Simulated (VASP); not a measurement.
# KLuS2 (R-3m) in VASP: further runs

Runs on KLuS2. Level: LDA. Tasks: single point.

Program: VASP 6.6.1. These are calculated values, not measurements. Logs are shortened: lines on timing, memory, paths and dates and some standing lists are left out, and cuts for length are marked.

## (1) The cell of the first run

Symmetry: R-3m, No. 166, trigonal system. The conventional cell has a = 3.936 Å, b = 3.936 Å, c = 21.798 Å, α = 90.00°, β = 90.00°, γ = 120.00°. K (site symmetry -3m) has 6 S at 3.14 Å and 6 K at 3.94 Å within 4.1 Å. Lu (site symmetry -3m) has 6 S at 2.70 Å within 3.6 Å. Within 4.0 Å of S (site symmetry 3m) lie 3 Lu at 2.70 Å and 3 K at 3.14 Å and 9 S at 3.70 to 3.94 Å.

## (2) Single point, LDA (24.37 Å³/atom)

INCAR reads:

```
PREC = Accurate
ENCUT = 520
EDIFF = 1E-7
ISMEAR = -1
SIGMA = 0.01
LREAL = F
LASPH = T
NELM = 100
ALGO = Normal
ISIF = 2
LWAVE = F
LCHARG = F
GGA = CA
NBANDS = 31
```

KPOINTS reads:

```
Automatic mesh
0
Gamma
  7 7 7
```

POSCAR reads:

```
KLuS2
1.0
    1.9678974975      1.1361661499      7.2659474433
   -1.9678974975      1.1361661499      7.2659474433
    0.0000000000     -2.2723322998      7.2659474433
K Lu S
1 1 2
Direct
    0.0000000000      0.0000000000      0.0000000000
    0.5000000000      0.5000000000      0.5000000000
    0.2336900000      0.2336900000      0.2336900000
    0.7663100000      0.7663100000      0.7663100000
```

Potentials or basis: VASP PAW PBE potentials, release 64 (K_sv, Lu, S).

On the command line:

```bash
$ cat potpaw_PBE.64/K_sv/POTCAR potpaw_PBE.64/Lu/POTCAR potpaw_PBE.64/S/POTCAR > POTCAR
$ mpirun -np 1 vasp_std > vasp.out
```

OUTCAR:

```text
PREC = Accurate
   ENCUT = 520
   EDIFF = 1E-7
   ISMEAR = -1
   LREAL = F
   LASPH = T
   NELM = 100
   ISIF = 2
   GGA = CA

 ion  position               nearest neighbor table
   1  0.000  0.000  0.000-   4 3.14   3 3.14   4 3.14   4 3.14   3 3.14   3 3.14
   2  0.500  0.500  0.500-   3 2.70   4 2.70   3 2.70   3 2.70   4 2.70   4 2.70
   3  0.234  0.234  0.234-   2 2.70   2 2.70   2 2.70   1 3.14   1 3.14   1 3.14
   4  0.766  0.766  0.766-   2 2.70   2 2.70   2 2.70   1 3.14   1 3.14   1 3.14

  LATTYP: Found a trigonal (rhomboedric) cell.
 ALAT       =     7.6129814350
 COS(alpha) =     0.8663634051

  Lattice vectors:

 A1 = (   1.9678974975,   1.1361661499,   7.2659474433)
 A2 = (  -1.9678974975,   1.1361661499,   7.2659474433)
 A3 = (   0.0000000000,  -2.2723322998,   7.2659474433)

Analysis of symmetry for initial positions (statically):
=====================================================================
 Subroutine PRICEL returns:
 Original cell was already a primitive cell.

 Routine SETGRP: Setting up the symmetry group for a
 trigonal (rhombohedral) supercell.

 Subroutine GETGRP returns: Found 12 space group operations
 (whereof 12 operations were pure point group operations)
 out of a pool of 12 trial point group operations.

The static configuration has the point symmetry D_3d.

Analysis of symmetry for dynamics (positions and initial velocities):
=====================================================================
 Subroutine PRICEL returns:
 Original cell was already a primitive cell.

 Routine SETGRP: Setting up the symmetry group for a
 trigonal (rhombohedral) supercell.

 Subroutine GETGRP returns: Found 12 space group operations
 (whereof 12 operations were pure point group operations)
 out of a pool of 12 trial point group operations.

The dynamic configuration has the point symmetry D_3d.

 Subroutine INISYM returns: Found 12 space group operations
 (whereof 12 operations are pure point group operations),
 and found     1 'primitive' translations

----------------------------------------------------------------------------------------

                                     Primitive cell

  volume of cell :      97.4738

  direct lattice vectors                    reciprocal lattice vectors
     1.967897498  1.136166150  7.265947443     0.254078274  0.146692160  0.045876100
    -1.967897498  1.136166150  7.265947443    -0.254078274  0.146692160  0.045876100
[... 89 lines left out ...]
   EDIFF  = 0.1E-06   stopping-criterion for ELM
   LREAL  =      F    real-space projection
   EDIFFG = 0.1E-05   stopping-criterion for IOM
   NSW    =      0    number of steps for IOM
   IBRION =     -1    ionic relax: 0-MD 1-quasi-New 2-CG
   NFREE  =      0    steps in history (QN), initial steepest desc. (CG)
   ISIF   =      2    stress and relaxation
   ISYM   =      2    0-nonsym 1-usesym 2-fastsym
   POTIM  = 0.5000    time-step for ionic-motion
   TEBEG  =    0.0;   TEEND  =   0.0 temperature during run
   PSTRESS=    0.0 pullay stress
   NELECT =      46.0000    total number of electrons
   NUPDOWN=      -1.0000    fix difference up-down
   EMIN   =  10.00;   EMAX   =-10.00  energy-range for DOS
   EFERMI =   0.00;   METHOD = LEGACY
   ISMEAR =    -1;   SIGMA  =   0.01  broadening in eV -4-tet -1-fermi 0-gaus
   EFERMI_NEDOS =   21; number of points for ismear=-14 and -15
   IALGO  =     38    algorithm
   IMIX   =      4    mixing-type and parameters
     AMIX     =   0.40;   BMIX     =  1.00
     AMIX_MAG =   1.60;   BMIX_MAG =  1.00
  volume/ion in A,a.u.               =      24.37       164.45
  Fermi-wavevector in a.u.,A,eV,Ry     =   1.274573  2.408594 22.103171  1.624537
  Thomas-Fermi vector in A             =   2.407334
   LORBIT       =      0    0 simple, 1 ext, 2 COOP (PROOUT), +10 PAW based schemes
   GGA     = CA    functional components
   LHFCALC =     F    Hartree Fock is set to
   AEXX    =    0.0000 exact exchange contribution
   IVDW    =     0    specifies the selected vdW correction
   LEPSILON=     F    determine dielectric tensor
   LRPA    =     F    only Hartree local field effects (RPA)
 non-spin polarized calculation
  energy-cutoff  :      520.00
  volume of cell :       97.47
 maximum number of plane-waves:      2664
 NGX is ok and might be reduce to    60
   NGX = 29   NGY = 29   NGZ = 29

 number of electron      46.0000006 magnetization

 Free energy of the ion-electron system (eV)
  ---------------------------------------------------
  ext. energy  EPLUGINS =         0.00000000
  ---------------------------------------------------
  free energy    TOTEN  =       -23.45107158 eV

  energy without entropy =      -23.45107158  energy(sigma->0) =      -23.45107158

 E-fermi :   1.8915     XC(G=0):  -9.7949

 val. band max:        1.6004002948   @ k =   0.0000   0.0000   0.0000
 cond. band min:       3.6851223486   @ k =  -0.4286  -0.4286   0.1429
 fundamental gap:      2.0847220538
 Fermi energy:         1.8914666819

 k-point     1 :       0.0000    0.0000    0.0000
  band No.  band energies     occupation
      1     -53.1469      2.00000
      2     -27.1140      2.00000
      3     -24.0773      2.00000
      4     -23.9697      2.00000
      5     -23.9697      2.00000
      6     -11.1099      2.00000
[... 805 lines left out ...]
     30       8.0650      0.00000
     31       8.6296      0.00000

 [... further k-points ...]

------------------------ aborting loop because EDIFF is reached ----------------------------------------

  FORCE on cell =-STRESS in cart. coord.  units (eV):
  Direction    XX          YY          ZZ          XY          YZ          ZX
  --------------------------------------------------------------------------------------
  -------------------------------------------------------------------------------------
  Total       -1.8353258     -1.8353258     -1.8524567      0.0000000     -0.0000000     -0.0000000
  in kB      -30.1672649    -30.1672649    -30.4488445      0.0000000     -0.0000000     -0.0000000
  external PRESSURE =     -30.2611248 kB  Pullay stress =       0.0000000 kB

 VOLUME and BASIS-vectors are now :
 -----------------------------------------------------------------------------
  energy-cutoff  :      520.00
  volume of cell :       97.47
      direct lattice vectors                 reciprocal lattice vectors
     1.967897498  1.136166150  7.265947443     0.254078274  0.146692160  0.045876100
    -1.967897498  1.136166150  7.265947443    -0.254078274  0.146692160  0.045876100
     0.000000000 -2.272332300  7.265947443     0.000000000 -0.293384320  0.045876100

 POSITION                                       TOTAL-FORCE (eV/Angst)
 -----------------------------------------------------------------------------------
      0.00000      0.00000      0.00000        -0.000000      0.000000      0.000000
      0.00000      0.00000     10.89892         0.000000      0.000000      0.000000
      0.00000      0.00000      5.09394        -0.000000     -0.000000     -0.202272
      0.00000      0.00000     16.70390        -0.000000     -0.000000      0.202272
 -----------------------------------------------------------------------------------
    total drift:                                0.000000      0.000000     -0.000000

  FREE ENERGIE OF THE ION-ELECTRON SYSTEM (eV)
  ---------------------------------------------------
  free  energy   TOTEN  =       -23.4510715818 eV

  energy  without entropy=      -23.4510715818  energy(sigma->0) =      -23.45107158
```

OSZICAR:

```text
N       E                     dE             d eps       ncg     rms          rms(c)
DAV:   1     0.329421145890E+03    0.32942E+03   -0.19264E+04  3935   0.394E+03
DAV:   2     0.180441176065E+02   -0.31138E+03   -0.29362E+03  3287   0.638E+02
DAV:   3    -0.214391253740E+02   -0.39483E+02   -0.38811E+02  3705   0.124E+02
DAV:   4    -0.244656703223E+02   -0.30265E+01   -0.30069E+01  4584   0.327E+01
DAV:   5    -0.245610638728E+02   -0.95394E-01   -0.95292E-01  4005   0.437E+00    0.853E+00
DAV:   6    -0.234479401988E+02    0.11131E+01   -0.17199E+00  4367   0.701E+01    0.530E+00
DAV:   7    -0.234874499525E+02   -0.39510E-01   -0.27195E+00  3702   0.761E+00    0.347E+00
DAV:   8    -0.234524536696E+02    0.34996E-01   -0.29916E-01  3827   0.601E+00    0.160E+00
DAV:   9    -0.234507397874E+02    0.17139E-02   -0.24075E-02  3886   0.174E+00    0.205E-01
DAV:  10    -0.234509889987E+02   -0.24921E-03   -0.29117E-03  4467   0.358E-01    0.135E-01
DAV:  11    -0.234510551905E+02   -0.66192E-04   -0.25206E-04  4013   0.105E-01    0.488E-02
DAV:  12    -0.234510701082E+02   -0.14918E-04   -0.47461E-05  4244   0.696E-02    0.119E-02
DAV:  13    -0.234510713305E+02   -0.12223E-05   -0.11113E-05  4217   0.216E-02    0.366E-03
DAV:  14    -0.234510715640E+02   -0.23347E-06   -0.93895E-07  3622   0.603E-03    0.198E-03
DAV:  15    -0.234510715818E+02   -0.17770E-07   -0.16691E-07  2795   0.483E-03
   1 F= -.23451072E+02 E0= -.23451072E+02  d E =-.979396E-15
```

stdout:

```text
POSCAR found type information on POSCAR K LuS
 POSCAR found :  3 types and       4 ions
 scaLAPACK will be used
 -----------------------------------------------------------------------------
|                                                                             |
|                                                                             |
|     You enforced a specific xc type in the INCAR file but a different       |
|     I HOPE YOU KNOW WHAT YOU ARE DOING!                                     |
|                                                                             |
 -----------------------------------------------------------------------------

 LDA part: xc-table for (Slater(with rela. corr.)+CA(PZ))
 , standard interpolation
 POSCAR, INCAR and KPOINTS ok, starting setup
 FFT: planning ... GRIDC
 FFT: planning ... GRID_SOFT
 FFT: planning ... GRID
 WAVECAR not read
 entering main loop
```

It took 4 min on 1 thread of Intel Xeon 6975P-C (Granite Rapids), shared host; peak memory 0.45 GiB.

What came out:

* Free energy: -23.4511 eV
* Pressure: -3.0 GPa
* Largest force: 0.202 eV/Å
* Band gap on the k mesh: 2.08 eV (least direct gap 2.92 eV)

Forces on the atoms (eV/Å):
```
K    0.000  0.000  0.000
Lu   0.000  0.000  0.000
S    0.000  0.000 -0.202
S    0.000  0.000  0.202
```

Levels at points of the mesh, in eV from the valence-band top:
```tsv
k point	band 19	band 20	band 21	band 22	band 23	band 24	band 25	band 26	band 27	band 28
(0.00, 0.00, 0.00)	-1.78	-1.78	-0.35	0.00	0.00	3.31	3.50	3.50	3.55	5.42
```

Caveat: the cell stands under tension; the PAW data sets were made with another functional, which shifts forces and pressure a little; spin-orbit coupling is left out, which moves the levels of the heavy elements; an odd mesh through Γ misses points on the zone boundary, where band edges can lie.

## (3) Single point, LDA (zz strain of -1 %)

INCAR reads:

```
SYSTEM = KLuS2
PREC = Accurate
ENCUT = 520
EDIFF = 1E-7
ISMEAR = -1
SIGMA = 0.01
LREAL = .FALSE.
LASPH = .TRUE.
NELM = 60
ALGO = Normal
ISIF = 2
LWAVE = .FALSE.
LCHARG = .FALSE.
GGA = CA
NBANDS = 31
```

KPOINTS reads:

```
Automatic mesh
0
G
  7 7 7
  0 0 0
```

POSCAR reads:

```
KLuS2
1.0
    1.9745012299      1.1399788166      7.2174267000
   -1.9745012299      1.1399788166      7.2174267000
    0.0000000000     -2.2799576331      7.2174267000
K Lu S
1 1 2
Direct
    0.0000000000      0.0000000000      0.0000000000
    0.5000000000      0.5000000000      0.5000000000
    0.2336900000      0.2336900000      0.2336900000
    0.7663100000      0.7663100000      0.7663100000
```

Potentials or basis: VASP PAW PBE potentials, release 64 (K_sv, Lu, S).

On the command line:

```bash
$ cat potpaw_PBE.64/K_sv/POTCAR potpaw_PBE.64/Lu/POTCAR potpaw_PBE.64/S/POTCAR > POTCAR
$ mpirun -np 1 vasp_std > vasp.out
```

It took 4.5 min on 1 thread of Intel Xeon 6975P-C (Granite Rapids), shared host; peak memory 0.41 GiB.

It converged, with:

* Free energy: -23.4499 eV
* Pressure: -3.0 GPa
* Largest force: 0.188 eV/Å
* Band gap on the k mesh: 2.11 eV (least direct gap 2.95 eV)

Forces on the atoms (eV/Å):
```
K    0.000  0.000  0.000
Lu   0.000  0.000  0.000
S    0.000  0.000 -0.188
S    0.000  0.000  0.188
```

Stress tensor (GPa, compression positive):
```
-3.24  0.00  0.00
 0.00 -3.24  0.00
 0.00  0.00 -2.62
```

Levels at points of the mesh, in eV from the valence-band top:
```csv
k point,band 21,band 22,band 23,band 24,band 25,band 26
"(0.00, 0.00, 0.00)",-0.30,0.00,0.00,3.39,3.50,3.50
```

Caveat: the cell differs from its parent crystal (zz strain of -1 %); the cell stands under tension; the PAW data sets were made with another functional, which shifts forces and pressure a little; spin-orbit coupling is left out, which moves the levels of the heavy elements; an odd mesh through Γ misses points on the zone boundary, where band edges can lie.
